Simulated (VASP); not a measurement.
The system is IrRu.

```
Ir Ru
1.0
     2.72491    0.00000    0.00000
    -1.36246    2.35984    0.00000
     0.00000    0.00000    4.33070
Ir Ru
1 1
Direct
  0.00000 0.00000 0.50000
  0.66667 0.33333 0.00000
```

The cell comes from a database or a generator and needn't be the stable form of this composition.

| Item | Value |
| --- | --- |
| Program | VASP 6.6.1 |
| Task | single point |
| Functional | PBE |
| Potentials or basis | VASP PAW PBE potentials, release 64 (Ir, Ru_pv) |
| Cutoff | 520 eV |
| k mesh | 11 × 11 × 6 |
| Occupations | fermi-dirac, width 0.05 eV |
| Spin | no spin polarisation |

On this cell: pressure 5.3 GPa; largest force under 0.003 eV/Å; band gap on the k mesh none (metal or under the smearing width).

The same run follows on a disturbed copy (atoms moved at random, drawn with an rms of 0.05 Å):

```xyz
2
Lattice="2.7249 0.0000 0.0000 -1.3625 2.3598 0.0000 0.0000 0.0000 4.3307" Properties=species:S:1:pos:R:3 pbc="T T T"
Ir    0.0071   -0.0023    2.1344
Ru    1.3331    0.7414   -0.0248
```

Q: What changes?

A: The energy (extrapolated to zero smearing) moves by +5.8 meV/atom; pressure 5.5 GPa; largest force 0.409 eV/Å; band gap on the k mesh none (metal or under the smearing width).

Forces on the atoms (eV/Å):
```
Ir  -0.253 -0.312  0.078
Ru   0.253  0.312 -0.078
```

Stress tensor (GPa, compression positive):
```
 6.32  0.50 -0.05
 0.50  5.26 -0.06
-0.05 -0.06  4.96
```

Timing: of two timed runs behind this (PBE single point; inputs of 2 atoms), the shorter needed 16 s of wall time and the longer 72 s, on one MPI rank of Intel Xeon 6975P-C (Granite Rapids). Launch command: `mpirun -np 1 vasp_std > vasp.out`. The hosts were shared with other jobs, which can slow a run.
